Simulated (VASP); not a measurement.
The system is CoO.

```xyz
2
Lattice="0.0000 2.1315 2.1315 2.1315 0.0000 2.1315 2.1315 2.1315 0.0000" Properties=species:S:1:pos:R:3 pbc="T T T"
Co    0.0000    0.0000    0.0000
O     2.1315    2.1315    2.1315
```

```yaml
Program: VASP 6.6.1
Task: relaxation of cell and atoms
Functional: PBE
Potentials_or_basis: VASP PAW PBE potentials, release 64 (Co, O)
Cutoff: 520 eV
k_mesh: 12 × 12 × 12
Occupations: gaussian, width 0.02 eV
Spin: no spin polarisation
```

At the start: pressure -20.0 GPa; volume 9.68 Å³/atom.

**Question.** How do energy, volume and symmetry change on relaxing?

**Answer.** Over 6 steps the energy falls by 74.1 meV/atom and the volume is 8.61 Å³/atom (-11.0 %); space group Fm-3m (No. 225, to 0.05 Å).

Step by step:
```tsv
step	energy change (eV)	largest force (eV/Å)	pressure (GPa)	volume (Å³)
1	0.0000	0.0000	-19.95	19.37
2	-0.0979	0.0000	16.34	16.18
3	-0.1483	0.0000	-0.14	17.24
4	-0.1482	0.0000	0.41	17.20
5	-0.1483	0.0000	-0.28	17.25
6	-0.1483	0.0000	0.01	17.23
```

Final structure:
```yaml
crystal:
  lattice:
    - [0.00000, 2.04994, 2.04994]
    - [2.04994, 0.00000, 2.04994]
    - [2.04994, 2.04994, 0.00000]
  atoms:
    - { symbol: Co, position: [0.00000, 0.00000, 0.00000] }
    - { symbol: O, position: [0.50000, 0.50000, 0.50000] }
```

Caveat: the volume moved by -11 % from the deposited cell, more than functionals usually miss; an odd number of electrons without spin polarisation forces a metal; a magnetic or distorted state may lie lower; the run has no spin polarisation.

Run time: the PBE cell relaxation behind this (2 atoms in its input) needed 44 s of wall time on one MPI rank of Intel Xeon Platinum 8488C (Sapphire Rapids). Command: `mpirun -np 1 vasp_std > vasp.out`. The host was shared with other jobs, which can slow a run.
